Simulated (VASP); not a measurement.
# V3Au (Pm-3m) in VASP: relaxation of cell and atoms with PBEsol

Aim: the relaxation of cell and atoms of V3Au with PBEsol.

All numbers are computed with VASP 6.6.1; they aren't measurements. Logs are shortened: lines on timing, memory, paths and dates and some standing lists are left out, and cuts for length are marked.

### 1 The cell of the first run

It takes space group Pm-3m (No. 221, cubic). Conventional cell: a = 3.964 Å, b = 3.964 Å, c = 3.964 Å, α = 90.00°, β = 90.00°, γ = 90.00°. V (site symmetry 4/mmm) has 8 V at 2.80 Å and 4 Au at 2.80 Å within 3.7 Å. Au (site symmetry m-3m) has 12 V at 2.80 Å within 3.7 Å.

### 2 Relaxation of cell and atoms, PBEsol, collinear spin, ferromagnetic start

Contents of INCAR:

```
SYSTEM = V3Au
ALGO = Fast ; EDIFF = 1E-7
EDIFFG = -0.05 ; ENCUT = 600
GGA = PS ; IBRION = 2
ISIF = 3 ; ISMEAR = 0
ISPIN = 2 ; LASPH = .TRUE.
LCHARG = .FALSE. ; LMAXMIX = 4
LORBIT = 11 ; LREAL = .FALSE.
LWAVE = .FALSE. ; MAGMOM = 0.45 0.45 0.45 0
NELM = 150 ; NSW = 100
PREC = Accurate ; SIGMA = 0.1
```

Contents of KPOINTS:

```
k-points
0
G
  6 6 6
  0 0 0
```

Contents of POSCAR:

```
V3Au
1.0
    3.9640000000      0.0000000000      0.0000000000
    0.0000000000      3.9640000000      0.0000000000
    0.0000000000      0.0000000000      3.9640000000
V Au
3 1
Direct
    0.0000000000      0.5000000000      0.5000000000
    0.5000000000      0.0000000000      0.5000000000
    0.5000000000      0.5000000000      0.0000000000
    0.0000000000      0.0000000000      0.0000000000
```

Potentials or basis: VASP PAW PBE potentials, release 64 (V_sv, Au).

Launch:

```bash
> cat potpaw_PBE.64/V_sv/POTCAR potpaw_PBE.64/Au/POTCAR > POTCAR
> mpirun -np 1 vasp_std > vasp.out
```

OUTCAR:

```text
SYSTEM = V3Au
   EDIFF = 1E-7
   EDIFFG = -0.05
   ENCUT = 600
   GGA = PS
   IBRION = 2
   ISIF = 3
   ISMEAR = 0
   ISPIN = 2
   LASPH = .TRUE.
   LORBIT = 11
   LREAL = .FALSE.
   NELM = 150
   NSW = 100
   PREC = Accurate

 ion  position               nearest neighbor table
   1  0.000  0.500  0.500-   2 2.80   3 2.80   4 2.80   3 2.80   4 2.80   2 2.80   4 2.80   4 2.80
                             2 2.80   3 2.80   3 2.80   2 2.80
   2  0.500  0.000  0.500-   1 2.80   3 2.80   4 2.80   3 2.80   4 2.80   1 2.80   3 2.80   3 2.80
                             1 2.80   4 2.80   4 2.80   1 2.80
   3  0.500  0.500  0.000-   1 2.80   2 2.80   4 2.80   1 2.80   2 2.80   2 2.80   4 2.80   2 2.80
                             1 2.80   4 2.80   1 2.80   4 2.80
   4  0.000  0.000  0.000-   1 2.80   2 2.80   3 2.80   1 2.80   2 2.80   1 2.80   3 2.80   1 2.80
                             2 2.80   3 2.80   2 2.80   3 2.80

  LATTYP: Found a simple cubic cell.
 ALAT       =     3.9640000000

  Lattice vectors:

 A1 = (   3.9640000000,   0.0000000000,   0.0000000000)
 A2 = (   0.0000000000,   3.9640000000,   0.0000000000)
 A3 = (   0.0000000000,   0.0000000000,   3.9640000000)

Analysis of symmetry for initial positions (statically):
=====================================================================
 Subroutine PRICEL returns:
 Original cell was already a primitive cell.

 Routine SETGRP: Setting up the symmetry group for a
 simple cubic supercell.

 Subroutine GETGRP returns: Found 48 space group operations
 (whereof 48 operations were pure point group operations)
 out of a pool of 48 trial point group operations.

The static configuration has the point symmetry O_h .

Analysis of symmetry for dynamics (positions and initial velocities):
=====================================================================
 Subroutine PRICEL returns:
 Original cell was already a primitive cell.

 Routine SETGRP: Setting up the symmetry group for a
 simple cubic supercell.

 Subroutine GETGRP returns: Found 48 space group operations
 (whereof 48 operations were pure point group operations)
 out of a pool of 48 trial point group operations.

The dynamic configuration has the point symmetry O_h .

Analysis of structural, dynamic, and magnetic symmetry:
=====================================================================
 Subroutine PRICEL returns:
 Original cell was already a primitive cell.

 Routine SETGRP: Setting up the symmetry group for a
 simple cubic supercell.

 Subroutine GETGRP returns: Found 48 space group operations
 (whereof 48 operations were pure point group operations)
 out of a pool of 48 trial point group operations.

The overall configuration has the point symmetry O_h .

 Subroutine INISYM returns: Found 48 space group operations
 (whereof 48 operations are pure point group operations),
 and found     1 'primitive' translations

----------------------------------------------------------------------------------------

                                     Primitive cell

  volume of cell :      62.2875

  direct lattice vectors                    reciprocal lattice vectors
     3.964000000  0.000000000  0.000000000     0.252270434  0.000000000  0.000000000
     0.000000000  3.964000000  0.000000000     0.000000000  0.252270434  0.000000000
     0.000000000  0.000000000  3.964000000     0.000000000  0.000000000  0.252270434

  length of vectors
     3.964000000  3.964000000  3.964000000     0.252270434  0.252270434  0.252270434

  position of ions in fractional coordinates (direct lattice)
     0.000000000  0.500000000  0.500000000
     0.500000000  0.000000000  0.500000000
     0.500000000  0.500000000  0.000000000
     0.000000000  0.000000000  0.000000000

  ion indices of the primitive-cell ions
   primitive index   ion index
                 1           1
                 2           2
                 3           3
                 4           4

----------------------------------------------------------------------------------------

 KPOINTS: k-points

Automatic generation of k-mesh.
 Grid dimensions read from file:
 generate k-points for:    6    6    6

 Generating k-lattice:

  Cartesian coordinates                     Fractional coordinates (reciprocal lattice)
     0.042045072  0.000000000  0.000000000     0.166666667  0.000000000  0.000000000
     0.000000000  0.042045072  0.000000000     0.000000000  0.166666667  0.000000000
     0.000000000  0.000000000  0.042045072     0.000000000  0.000000000  0.166666667

  Length of vectors
     0.042045072  0.042045072  0.042045072

  Shift w.r.t. Gamma in fractional coordinates (k-lattice)
     0.000000000  0.000000000  0.000000000

 Subroutine IBZKPT returns following result:
 ===========================================

 Found     20 irreducible k-points:

 Following reciprocal coordinates:
            Coordinates               Weight
  0.000000  0.000000  0.000000      1.000000
  0.166667  0.000000  0.000000      6.000000
  0.333333  0.000000  0.000000      6.000000
  0.500000  0.000000  0.000000      3.000000
  0.166667  0.166667  0.000000     12.000000
  0.333333  0.166667  0.000000     24.000000
[... 12 lines left out ...]
  0.500000  0.500000  0.333333      6.000000
  0.500000  0.500000  0.500000      1.000000
   k-points           NKPTS =     20   k-points in BZ     NKDIM =     20   number of bands    NBANDS=     31
   number of dos      NEDOS =    301   number of ions     NIONS =      4
   total plane-waves  NPLWV =  32768
   dimension x,y,z NGX =    32 NGY =   32 NGZ =   32
   dimension x,y,z NGXF=    64 NGYF=   64 NGZF=   64
   ions per type =               3   1
   NGX,Y,Z   is equivalent  to a cutoff of  13.42, 13.42, 13.42 a.u.
   NGXF,Y,Z  is equivalent  to a cutoff of  26.84, 26.84, 26.84 a.u.
 SYSTEM =  V3Au
   PREC   = accura    normal or accurate (medium, high low for compatibility)
   ISTART =      0    job   : 0-new  1-cont  2-samecut
   ICHARG =      2    charge: 1-file 2-atom 10-const
   ISPIN  =      2    spin polarized calculation?
   LNONCOLLINEAR =      F non collinear calculations
   LSORBIT =      F    spin-orbit coupling
   LASPH  =      T    aspherical Exc in radial PAW
   ENCUT  =  600.0 eV  44.10 Ry    6.64 a.u.   7.92  7.92  7.92*2*pi/ulx,y,z
   NELM   =    150;   NELMIN=  2; NELMDL= -5     # of ELM steps
   EDIFF  = 0.1E-06   stopping-criterion for ELM
   LREAL  =      F    real-space projection
   EDIFFG = -.5E-01   stopping-criterion for IOM
   NSW    =    100    number of steps for IOM
   IBRION =      2    ionic relax: 0-MD 1-quasi-New 2-CG
   NFREE  =      1    steps in history (QN), initial steepest desc. (CG)
   ISIF   =      3    stress and relaxation
   ISYM   =      2    0-nonsym 1-usesym 2-fastsym
   POTIM  = 0.5000    time-step for ionic-motion
   TEBEG  =    0.0;   TEEND  =   0.0 temperature during run
   PSTRESS=    0.0 pullay stress
   NELECT =      50.0000    total number of electrons
   NUPDOWN=      -1.0000    fix difference up-down
   EMIN   =  10.00;   EMAX   =-10.00  energy-range for DOS
   EFERMI =   0.00;   METHOD = LEGACY
   ISMEAR =     0;   SIGMA  =   0.10  broadening in eV -4-tet -1-fermi 0-gaus
   EFERMI_NEDOS =   21; number of points for ismear=-14 and -15
   IALGO  =     68    algorithm
   IMIX   =      4    mixing-type and parameters
     AMIX     =   0.40;   BMIX     =  1.00
     AMIX_MAG =   1.60;   BMIX_MAG =  1.00
  volume/ion in A,a.u.               =      15.57       105.08
  Fermi-wavevector in a.u.,A,eV,Ry     =   1.521474  2.875169 31.495895  2.314883
  Thomas-Fermi vector in A             =   2.630184
   LORBIT       =     11    0 simple, 1 ext, 2 COOP (PROOUT), +10 PAW based schemes
   GGA     = PS    functional components
   LHFCALC =     F    Hartree Fock is set to
   AEXX    =    0.0000 exact exchange contribution
   IVDW    =     0    specifies the selected vdW correction
   LEPSILON=     F    determine dielectric tensor
   LRPA    =     F    only Hartree local field effects (RPA)
 conjugate gradient relaxation of ions
 spin polarized calculation
 RMM-DIIS sequential band-by-band and
 Gauss-broadening in eV      SIGMA  =   0.10
  energy-cutoff  :      600.00
  volume of cell :       62.29
 maximum number of plane-waves:      2103
 NGX is ok and might be reduce to    32
   NGX = 15   NGY = 15   NGZ = 15

--------------------------------------- Ionic step        1  -------------------------------------------

 number of electron      49.9999999 magnetization       0.0004346

 Free energy of the ion-electron system (eV)
  ---------------------------------------------------
  ext. energy  EPLUGINS =         0.00000000
  ---------------------------------------------------
  free energy    TOTEN  =       -32.34975217 eV

  energy without entropy =      -32.31817290  energy(sigma->0) =      -32.33396254

 E-fermi :   8.8598     XC(G=0): -12.5746

 val. band max:        8.8509399964   @ k =   0.0000   0.0000   0.0000
 cond. band min:       8.8677948999   @ k =   0.3333   0.3333   0.0000
 fundamental gap:      0.0168549035
 Fermi energy:         8.8598323217

 spin component 1

 k-point     1 :       0.0000    0.0000    0.0000
  band No.  band energies     occupation
      1     -55.1111      1.00000
      2     -55.0076      1.00000
      3     -55.0076      1.00000
      4     -29.1778      1.00000
      5     -29.1778      1.00000
      6     -29.1778      1.00000
[... 1461 lines left out ...]
  FREE ENERGIE OF THE ION-ELECTRON SYSTEM (eV)
  ---------------------------------------------------
  free  energy   TOTEN  =       -32.7536056394 eV

  energy  without entropy=      -32.7283132184  energy(sigma->0) =      -32.74095943

--------------------------------------- Ionic step        4  -------------------------------------------

 number of electron      49.9999978 magnetization      -0.0000001

 number of electron      49.9999978 magnetization       0.0000002

 Free energy of the ion-electron system (eV)
  ---------------------------------------------------
  ext. energy  EPLUGINS =         0.00000000
  ---------------------------------------------------
  free energy    TOTEN  =       -32.75429117 eV

  energy without entropy =      -32.72919480  energy(sigma->0) =      -32.74174298

 E-fermi :  10.3365     XC(G=0): -13.1883

 val. band max:       10.2582270023   @ k =   0.5000   0.1667   0.1667
 cond. band min:      10.3372092158   @ k =   0.5000   0.5000   0.3333
 fundamental gap:      0.0789822136
 Fermi energy:        10.3365131615

 spin component 1

 k-point     1 :       0.0000    0.0000    0.0000
  band No.  band energies     occupation
      1     -53.4991      1.00000
      2     -53.3360      1.00000
      3     -53.3360      1.00000
      4     -27.6407      1.00000
      5     -27.6407      1.00000
      6     -27.6407      1.00000
[... 1374 lines left out ...]
 POSITION                                       TOTAL-FORCE (eV/Angst)
 -----------------------------------------------------------------------------------
     -0.00000      1.91061      1.91061         0.000000     -0.000000      0.000000
      1.91061     -0.00000      1.91061        -0.000000      0.000000      0.000000
      1.91061      1.91061      0.00000        -0.000000     -0.000000      0.000000
      0.00000      0.00000      0.00000        -0.000000     -0.000000      0.000000
 -----------------------------------------------------------------------------------
    total drift:                                0.000000     -0.000000     -0.000000

  FREE ENERGIE OF THE ION-ELECTRON SYSTEM (eV)
  ---------------------------------------------------
  free  energy   TOTEN  =       -32.7542911665 eV

  energy  without entropy=      -32.7291947995  energy(sigma->0) =      -32.74174298

 reached required accuracy - stopping structural energy minimisation

 total charge

# of ion       s       p       d       tot
------------------------------------------
    1        2.310   6.213   3.053  11.575
    2        2.310   6.213   3.053  11.575
    3        2.310   6.213   3.053  11.575
    4        0.767   0.733   8.496   9.996
--------------------------------------------------
tot          7.697  19.371  17.654  44.721

 magnetization (x)

# of ion       s       p       d       tot
------------------------------------------
    1       -0.000   0.000   0.000   0.000
    2       -0.000   0.000   0.000   0.000
    3       -0.000   0.000   0.000   0.000
    4        0.000  -0.000  -0.000  -0.000
--------------------------------------------------
tot          0.000  -0.000   0.000   0.000
```

It took 3.6 min on 1 thread of Intel Xeon Platinum 8488C (Sapphire Rapids), shared host; peak memory 0.26 GiB.

Results:

```yaml
Free_energy: -32.7543 eV
Relaxed_volume: 13.95 Å³/atom
Relaxed_cell: a = 3.821 Å, b = 3.821 Å, c = 3.821 Å, α = 90.00°, β = 90.00°, γ = 90.00°
Space_group_after_relaxing_to_0.1_Å: Pm-3m (No. 221)
Energy_gained_by_relaxing: 101.1 meV/atom
Ionic_steps: 4
Pressure_after_relaxing: -0.2 GPa
Band_gap_on_the_k_mesh: zero (filled and empty bands overlap)
Net_moment: 0.00 μB per cell
Valence_electrons_inside_the_program's_atomic_spheres: V 11.57; Au 10.00
```

Step by step:
```tsv
step	energy change (eV)	largest force (eV/Å)	pressure (GPa)	volume (Å³)
1	0.0000	0.0000	-17.88	62.29
2	0.5447	0.0000	44.46	47.90
3	-0.4039	0.0000	-0.93	56.00
4	-0.4045	0.0000	-0.17	55.80
```

Final structure:
```
V Au
1.0
     3.82122    0.00000    0.00000
     0.00000    3.82122    0.00000
     0.00000    0.00000    3.82122
V Au
3 1
Direct
  0.00000 0.50000 0.50000
  0.50000 0.00000 0.50000
  0.50000 0.50000 0.00000
  0.00000 0.00000 0.00000
```

Caveat: the PAW data sets were made with another functional, which shifts forces and pressure a little; spin-orbit coupling is left out, which moves the levels of the heavy elements.
